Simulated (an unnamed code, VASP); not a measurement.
# InSe: VASP beside the unnamed code, part 2 of 2

Wanted: the spread between two codes on one cell, functional and k mesh. The structure shown is the end of the unnamed-code relaxation below.

VASP 6.6.1 and the unnamed code.

So far. Step 3 (VASP: single point, PBE with D3(BJ), pair 1): The run ends at a pressure of -0.42 GPa, with forces up to 0.017 eV/Å.

## 5. The unnamed code: relaxation, PBE with D3(BJ)

Level of this step: the unnamed code beside VASP: Kohn-Sham DFT, plane waves, PBE with D3(BJ) (unnamed code).

This run makes the geometry at which the two programs are then compared. The cell compared in this pair holds 337.97 Å³, against 355.82 Å³ for the pair before.

The structure compared here is the end of the unnamed-code relaxation.

input.yaml reads:

```yaml
crystal:
  lattice:
    - [3.91570764, 0.0, 0.0]
    - [-1.95785382, 3.39110229, 0.0]
    - [0.0, 0.0, 25.35167647]
  atoms:
    - { symbol: In, position: [0.0, 0.0, 0.9999656] }
    - { symbol: In, position: [0.0, 0.0, 0.8878102] }
    - { symbol: In, position: [0.6666667, 0.3333333, 0.333299] }
    - { symbol: In, position: [0.6666667, 0.3333333, 0.2211436] }
    - { symbol: In, position: [0.3333333, 0.6666667, 0.6666323] }
    - { symbol: In, position: [0.3333333, 0.6666667, 0.5544769] }
    - { symbol: Se, position: [0.0, 0.0, 0.3848649] }
    - { symbol: Se, position: [0.0, 0.0, 0.1696593] }
    - { symbol: Se, position: [0.6666667, 0.3333333, 0.7181982] }
    - { symbol: Se, position: [0.6666667, 0.3333333, 0.5029926] }
    - { symbol: Se, position: [0.3333333, 0.6666667, 0.0515315] }
    - { symbol: Se, position: [0.3333333, 0.6666667, 0.8363259] }
kpoints:
  mp_grid: { grid: [8, 8, 2] }
scf:
  occupations: { method: fermi_dirac, width: 0.02 }
hamiltonian:
  xc: pbe
  pseudopotentials: { kind: paw, paw: { folder: soft_1 } }
  dispersion: d3bj
basis:
  ecutwfc: 600
output:
  forces: true
  stress: true
relax:
  f_tol: 0.005
  max_steps: 70
  cell: { stress_tol: 0.02, p_target: 0, fix: [a, b, alpha, beta, gamma] }
```

Launch:

```console
dft run input.yaml --threads 4 --pin off --max-ram 10240MiB --backend cpu --events-out ev --progress --plain --runs-dir out
```

Numbers of over 12 decimals in the logs are rounded to 6 here.

The log of the run:

```text
[...]
Crystal: 12 atoms, lattice volume = 336.634 Å³
Basis set: ecut = 600 eV, 11219 PW (Γ), exchange–correlation on 64×64×432 points (8 copies of the dense FFT grid, shifted against one another)
Bands: 105, of which v1, the nominal top of the filled ones, is band 87 counted from 1 (86 counted from 0)
Symmetry: 18 space group operations
[...]
- { symbol: In, position: [0.333333, 0.666667, 0.555832] }
    - { symbol: Se, position: [1.6473570158925157e-19, 0, 0.385094] }
    - { symbol: Se, position: [-1.588466804730867e-19, 0, 0.169438] }
    - { symbol: Se, position: [0.666667, 0.333333, 0.718427] }
    - { symbol: Se, position: [0.666667, 0.333333, 0.502772] }
    - { symbol: Se, position: [0.333333, 0.666667, 0.051761] }
    - { symbol: Se, position: [0.333333, 0.666667, 0.836105] }
[key lines of the parts left out:]
SCF converged after 7 iterations
Free energy (F): -66411.566364 eV
Fermi energy:    7.812287 eV
P = ⅓ Tr σ = 1.6920 GPa (16.920 kbar)
```

Together with a second run for the bands (not shown), it took 3.9 min on 4 threads of Arm Neoverse V2, shared host.

## 6. VASP: single point, PBE with D3(BJ), pair 2

The same cell, functional, mesh and smearing now go to VASP, with its own data sets.

INCAR reads:

```
SYSTEM = InSe
PREC = Accurate
ENCUT = 500
EDIFF = 1E-06
NELM = 120
ISMEAR = -1
SIGMA = 0.02
LREAL = .FALSE.
ALGO = Normal
GGA = PE
IVDW = 12
NBANDS = 70
LORBIT = 11
LWAVE = .FALSE.
LCHARG = .FALSE.
ISIF = 2
LASPH = .TRUE.
GGA_COMPAT = .FALSE.
EFERMI = MIDGAP
KPAR = 2
```

POSCAR reads:

```
InSe
1.0
    3.9157076400      0.0000000000      0.0000000000
   -1.9578538200      3.3911022900      0.0000000000
    0.0000000000      0.0000000000     25.4521759111
In Se
6 6
Direct
    0.0000000000      0.0000000000      0.9986023817
    0.0000000000      0.0000000000      0.8891652921
    0.6666666667      0.3333333333      0.3319357151
    0.6666666667      0.3333333333      0.2224986254
    0.3333333333      0.6666666667      0.6652690484
    0.3333333333      0.6666666667      0.5558319587
    0.0000000000      0.0000000000      0.3850940490
    0.0000000000      0.0000000000      0.1694382772
    0.6666666667      0.3333333333      0.7184273823
    0.6666666667      0.3333333333      0.5027716106
    0.3333333333      0.6666666667      0.0517607156
    0.3333333333      0.6666666667      0.8361049439
```

KPOINTS reads:

```
Automatic mesh
0
Gamma
8 8 2
0 0 0
```

Potentials, in the order of the species: In_d and Se (PBE family, release 64).

Launch:

```console
mpirun -np 2 vasp_std
```

The log of the run:

```text
[... set-up lines as in an earlier step ...]
 entering main loop
       N       E                     dE             d eps       ncg     rms          rms(c)
DAV:   1     0.125045226220E+04    0.12505E+04   -0.48517E+04  2800   0.179E+03
DAV:   2     0.179728813561E+03   -0.10707E+04   -0.10400E+04  2816   0.494E+02
DAV:   3    -0.256111004840E+02   -0.20534E+03   -0.19590E+03  3288   0.214E+02
DAV:   4    -0.428005461403E+02   -0.17189E+02   -0.16978E+02  3416   0.604E+01
[...]
DAV:  12    -0.421554103884E+02   -0.36381E-04   -0.94724E-05  4500   0.601E-02    0.264E-02
DAV:  13    -0.421554229284E+02   -0.12540E-04   -0.22692E-05  3000   0.210E-02    0.110E-02
DAV:  14    -0.421554237885E+02   -0.86012E-06   -0.11146E-06  2184   0.894E-03
   1 F= -.45899317E+02 E0= -.45899317E+02  d E =-.183268E-10
```

OUTCAR, selected parts (step 6):

```text
 Edisp (eV)   -3.74389

  Total       5.45813     5.45813     0.11703     0.00000     0.00000    -0.00000
  in kB      25.87489    25.87489     0.55479     0.00000     0.00000    -0.00000
  external pressure =       17.43 kB  Pullay stress =        0.00 kB

 POSITION                                       TOTAL-FORCE (eV/Angst)
 -----------------------------------------------------------------------------------
      0.00000      0.00000     25.41660         0.000000     -0.000000     -0.014970
      0.00000      0.00000     22.63119        -0.000000      0.000000      0.014560
      1.95785      1.13037      8.44849         0.000000      0.000000     -0.014970
      1.95785      1.13037      5.66307        -0.000000      0.000000      0.014560
     -0.00000      2.26073     16.93254         0.000000      0.000000     -0.014970
     -0.00000      2.26073     14.14713        -0.000000     -0.000000      0.014560
      0.00000      0.00000      9.80148        -0.000000      0.000000      0.016260
      0.00000      0.00000      4.31257         0.000000      0.000000     -0.015851
      1.95785      1.13037     18.28554        -0.000000     -0.000000      0.016260
      1.95785      1.13037     12.79663         0.000000      0.000000     -0.015851
     -0.00000      2.26073      1.31742        -0.000000      0.000000      0.016260
     -0.00000      2.26073     21.28069         0.000000      0.000000     -0.015851
 -----------------------------------------------------------------------------------
    total drift:                               -0.000000     -0.000001     -0.001179

  FREE ENERGIE OF THE ION-ELECTRON SYSTEM (eV)
  ---------------------------------------------------
  free  energy   TOTEN  =       -45.8993174491 eV

  energy  without entropy=      -45.8993174491  energy(sigma->0) =      -45.89931745

[... 1 part as in an earlier step ...]

[... 2 further parts left out ...]
[key lines of the parts left out:]
E-fermi :   4.6524
```

The run ends at a pressure of 1.74 GPa, with forces up to 0.016 eV/Å.

## 7. Comparison

What differs besides the data sets and the points named for the pairs above, as far as they apply: the data sets hold 174 valence electrons in the unnamed code (on its PAW soft_1 files) and 114 in VASP. Total energies have different zeros and are not compared.

Both answers:

| quantity | unnamed code | VASP | difference |
| --- | --- | --- | --- |
| pressure (GPa) | 1.69 | 1.74 | -0.05 |
| gap on the k mesh (eV) | 0.835 | 0.825 | +0.011 |

The largest component of a force difference here is 16 meV/Å. A gap on the mesh is an upper bound, since the band edges may lie between its points.

## 8. The unnamed code: relaxation, PBE with D3(BJ)

This run makes the geometry at which the two programs are then compared. The cell compared in this pair holds 342.67 Å³, against 337.97 Å³ for the pair before.

The structure compared here is the end of the unnamed-code relaxation.

input.yaml, as its differences from that of step 5:

```diff
@@ -2,5 +2,5 @@
   lattice:
-    - [3.91570764, 0.0, 0.0]
-    - [-1.95785382, 3.39110229, 0.0]
-    - [0.0, 0.0, 25.35167647]
+    - [3.95607576, 0.0, 0.0]
+    - [-1.97803788, 3.4260621075, 0.0]
+    - [0.0, 0.0, 25.20225598]
   atoms:
```

Launch:

```console
dft run input.yaml --threads 4 --pin off --max-ram 10240MiB --backend cpu --events-out ev --progress --plain --runs-dir out
```

The log of the run:

```text
[...]
Crystal: 12 atoms, lattice volume = 341.585 Å³
Basis set: ecut = 600 eV, 11339 PW (Γ), exchange–correlation on 64×64×432 points (8 copies of the dense FFT grid, shifted against one another)
Bands: 105, of which v1, the nominal top of the filled ones, is band 87 counted from 1 (86 counted from 0)
Symmetry: 18 space group operations
[...]
- { symbol: In, position: [0.333333, 0.666667, 0.665690] }
    - { symbol: In, position: [0.333333, 0.666667, 0.555411] }
    - { symbol: Se, position: [0, 0, 0.384975] }
    - { symbol: Se, position: [0, 0, 0.169557] }
    - { symbol: Se, position: [0.666667, 0.333333, 0.718308] }
    - { symbol: Se, position: [0.666667, 0.333333, 0.502890] }
    - { symbol: Se, position: [0.333333, 0.666667, 0.051641] }
    - { symbol: Se, position: [0.333333, 0.666667, 0.836223] }
[key lines of the parts left out:]
SCF converged after 6 iterations
Free energy (F): -66411.656661 eV
Fermi energy:    7.643478 eV
P = ⅓ Tr σ = 1.0806 GPa (10.806 kbar)
```

Together with a second run for the bands (not shown), it took 4.1 min on 4 threads of Arm Neoverse V2, shared host.

## 9. VASP: single point, PBE with D3(BJ), pair 3

The same cell, functional, mesh and smearing now go to VASP, with its own data sets.

INCAR is that of step 6.

POSCAR reads:

```
InSe
1.0
    3.9560757600      0.0000000000      0.0000000000
   -1.9780378800      3.4260621075      0.0000000000
    0.0000000000      0.0000000000     25.2819273100
In Se
6 6
Direct
    0.0000000000      0.0000000000      0.9990238013
    0.0000000000      0.0000000000      0.8887447505
    0.6666666667      0.3333333333      0.3323571346
    0.6666666667      0.3333333333      0.2220780839
    0.3333333333      0.6666666667      0.6656904680
    0.3333333333      0.6666666667      0.5554114172
    0.0000000000      0.0000000000      0.3849748305
    0.0000000000      0.0000000000      0.1695566177
    0.6666666667      0.3333333333      0.7183081638
    0.6666666667      0.3333333333      0.5028899510
    0.3333333333      0.6666666667      0.0516414971
    0.3333333333      0.6666666667      0.8362232844
```

KPOINTS is that of step 6.

Launch:

```console
mpirun -np 2 vasp_std
```

The log of the run:

```text
[... set-up lines as in an earlier step ...]
 entering main loop
       N       E                     dE             d eps       ncg     rms          rms(c)
DAV:   1     0.123573855845E+04    0.12357E+04   -0.48464E+04  2800   0.178E+03
DAV:   2     0.172520909592E+03   -0.10632E+04   -0.10319E+04  2824   0.485E+02
DAV:   3    -0.268039377282E+02   -0.19932E+03   -0.19005E+03  3282   0.211E+02
DAV:   4    -0.429362588644E+02   -0.16132E+02   -0.15930E+02  3408   0.587E+01
[...]
DAV:  13    -0.422994070358E+02   -0.14485E-04   -0.23726E-05  2904   0.196E-02    0.109E-02
DAV:  14    -0.422994081930E+02   -0.11572E-05   -0.98739E-07  2210   0.891E-03    0.310E-03
DAV:  15    -0.422994085889E+02   -0.39594E-06   -0.11294E-06  2194   0.727E-03
   1 F= -.45990869E+02 E0= -.45990869E+02  d E =-.111086E-08
```

From OUTCAR (step 9):

```text
 Edisp (eV)   -3.69146

  Total       3.57953     3.57953     0.09797     0.00000    -0.00000     0.00000
  in kB      16.73657    16.73657     0.45806     0.00000    -0.00000     0.00000
  external pressure =       11.31 kB  Pullay stress =        0.00 kB

 POSITION                                       TOTAL-FORCE (eV/Angst)
 -----------------------------------------------------------------------------------
      0.00000      0.00000     25.25725        -0.000000     -0.000000     -0.014623
      0.00000      0.00000     22.46918         0.000000     -0.000000      0.014391
      1.97804      1.14202      8.40263        -0.000000      0.000000     -0.014623
      1.97804      1.14202      5.61456         0.000000     -0.000000      0.014391
     -0.00000      2.28404     16.82994         0.000000      0.000000     -0.014623
     -0.00000      2.28404     14.04187         0.000000      0.000000      0.014391
      0.00000      0.00000      9.73291         0.000000      0.000000      0.016152
      0.00000      0.00000      4.28672        -0.000000     -0.000000     -0.015921
      1.97804      1.14202     18.16021        -0.000000      0.000000      0.016152
      1.97804      1.14202     12.71403         0.000000      0.000000     -0.015921
     -0.00000      2.28404      1.30560         0.000000      0.000000      0.016152
     -0.00000      2.28404     21.14134         0.000000      0.000000     -0.015921
 -----------------------------------------------------------------------------------
    total drift:                               -0.000000     -0.000000      0.000158

  FREE ENERGIE OF THE ION-ELECTRON SYSTEM (eV)
  ---------------------------------------------------
  free  energy   TOTEN  =       -45.9908690320 eV

  energy  without entropy=      -45.9908690309  energy(sigma->0) =      -45.99086903

[... 1 part as in an earlier step ...]

[... 2 further parts left out ...]
[key lines of the parts left out:]
E-fermi :   4.5297
```

The run ends at a pressure of 1.13 GPa, with forces up to 0.016 eV/Å.

## 10. Differences

What differs besides the data sets and the points named for the pairs above, as far as they apply: the data sets hold 174 valence electrons in the unnamed code (on its PAW soft_1 files) and 114 in VASP. Total energies have different zeros and are not compared.

Compared:

| quantity | unnamed code | VASP | difference |
| --- | --- | --- | --- |
| pressure (GPa) | 1.08 | 1.13 | -0.05 |
| gap on the k mesh (eV) | 0.657 | 0.646 | +0.011 |

The largest component of a force difference here is 16 meV/Å. A gap on the mesh is an upper bound, since the band edges may lie between its points.

## 11. Summary of results

```json
{
  "difference in gap on the k mesh (single point, PBE with D3(BJ), pair 1)": "0.010 eV",
  "r.m.s. force difference (single point, PBE with D3(BJ), pair 1)": "8.6 meV/Å",
  "difference in gap on the k mesh (single point, PBE with D3(BJ), pair 2)": "0.011 eV",
  "r.m.s. force difference (single point, PBE with D3(BJ), pair 2)": "8.8 meV/Å",
  "difference in gap on the k mesh (single point, PBE with D3(BJ), pair 3)": "0.011 eV",
  "r.m.s. force difference (single point, PBE with D3(BJ), pair 3)": "8.6 meV/Å"
}
```

**Reading.** The r.m.s. force difference is 8.8 meV/Å (single point, PBE with D3(BJ), pair 2), within the 12 meV/Å picked in this series as the mark of a large difference. The data sets hold unlike numbers of valence electrons (174 in the unnamed code and 114 in VASP), so part of the differences may come from the potentials. Such differences can come from data sets, numerical settings and the points named under the comparisons, not from the functional's error against experiment.

[Lines on the potential files, build, host, timing and source positions are cut from VASP's logs without a mark.]

[Logs are printed without paths, hosts, clocks, repeated set-up lines and the standing remarks that a program may print on its own settings, such as how far it seeks lower states.]

[Hosts, paths, dates, database ids (printed as entryN), source tags and the programs' standing remarks are cut or masked in the printed files.]

[VASP runs that did not converge can be left out without a line of their own.]
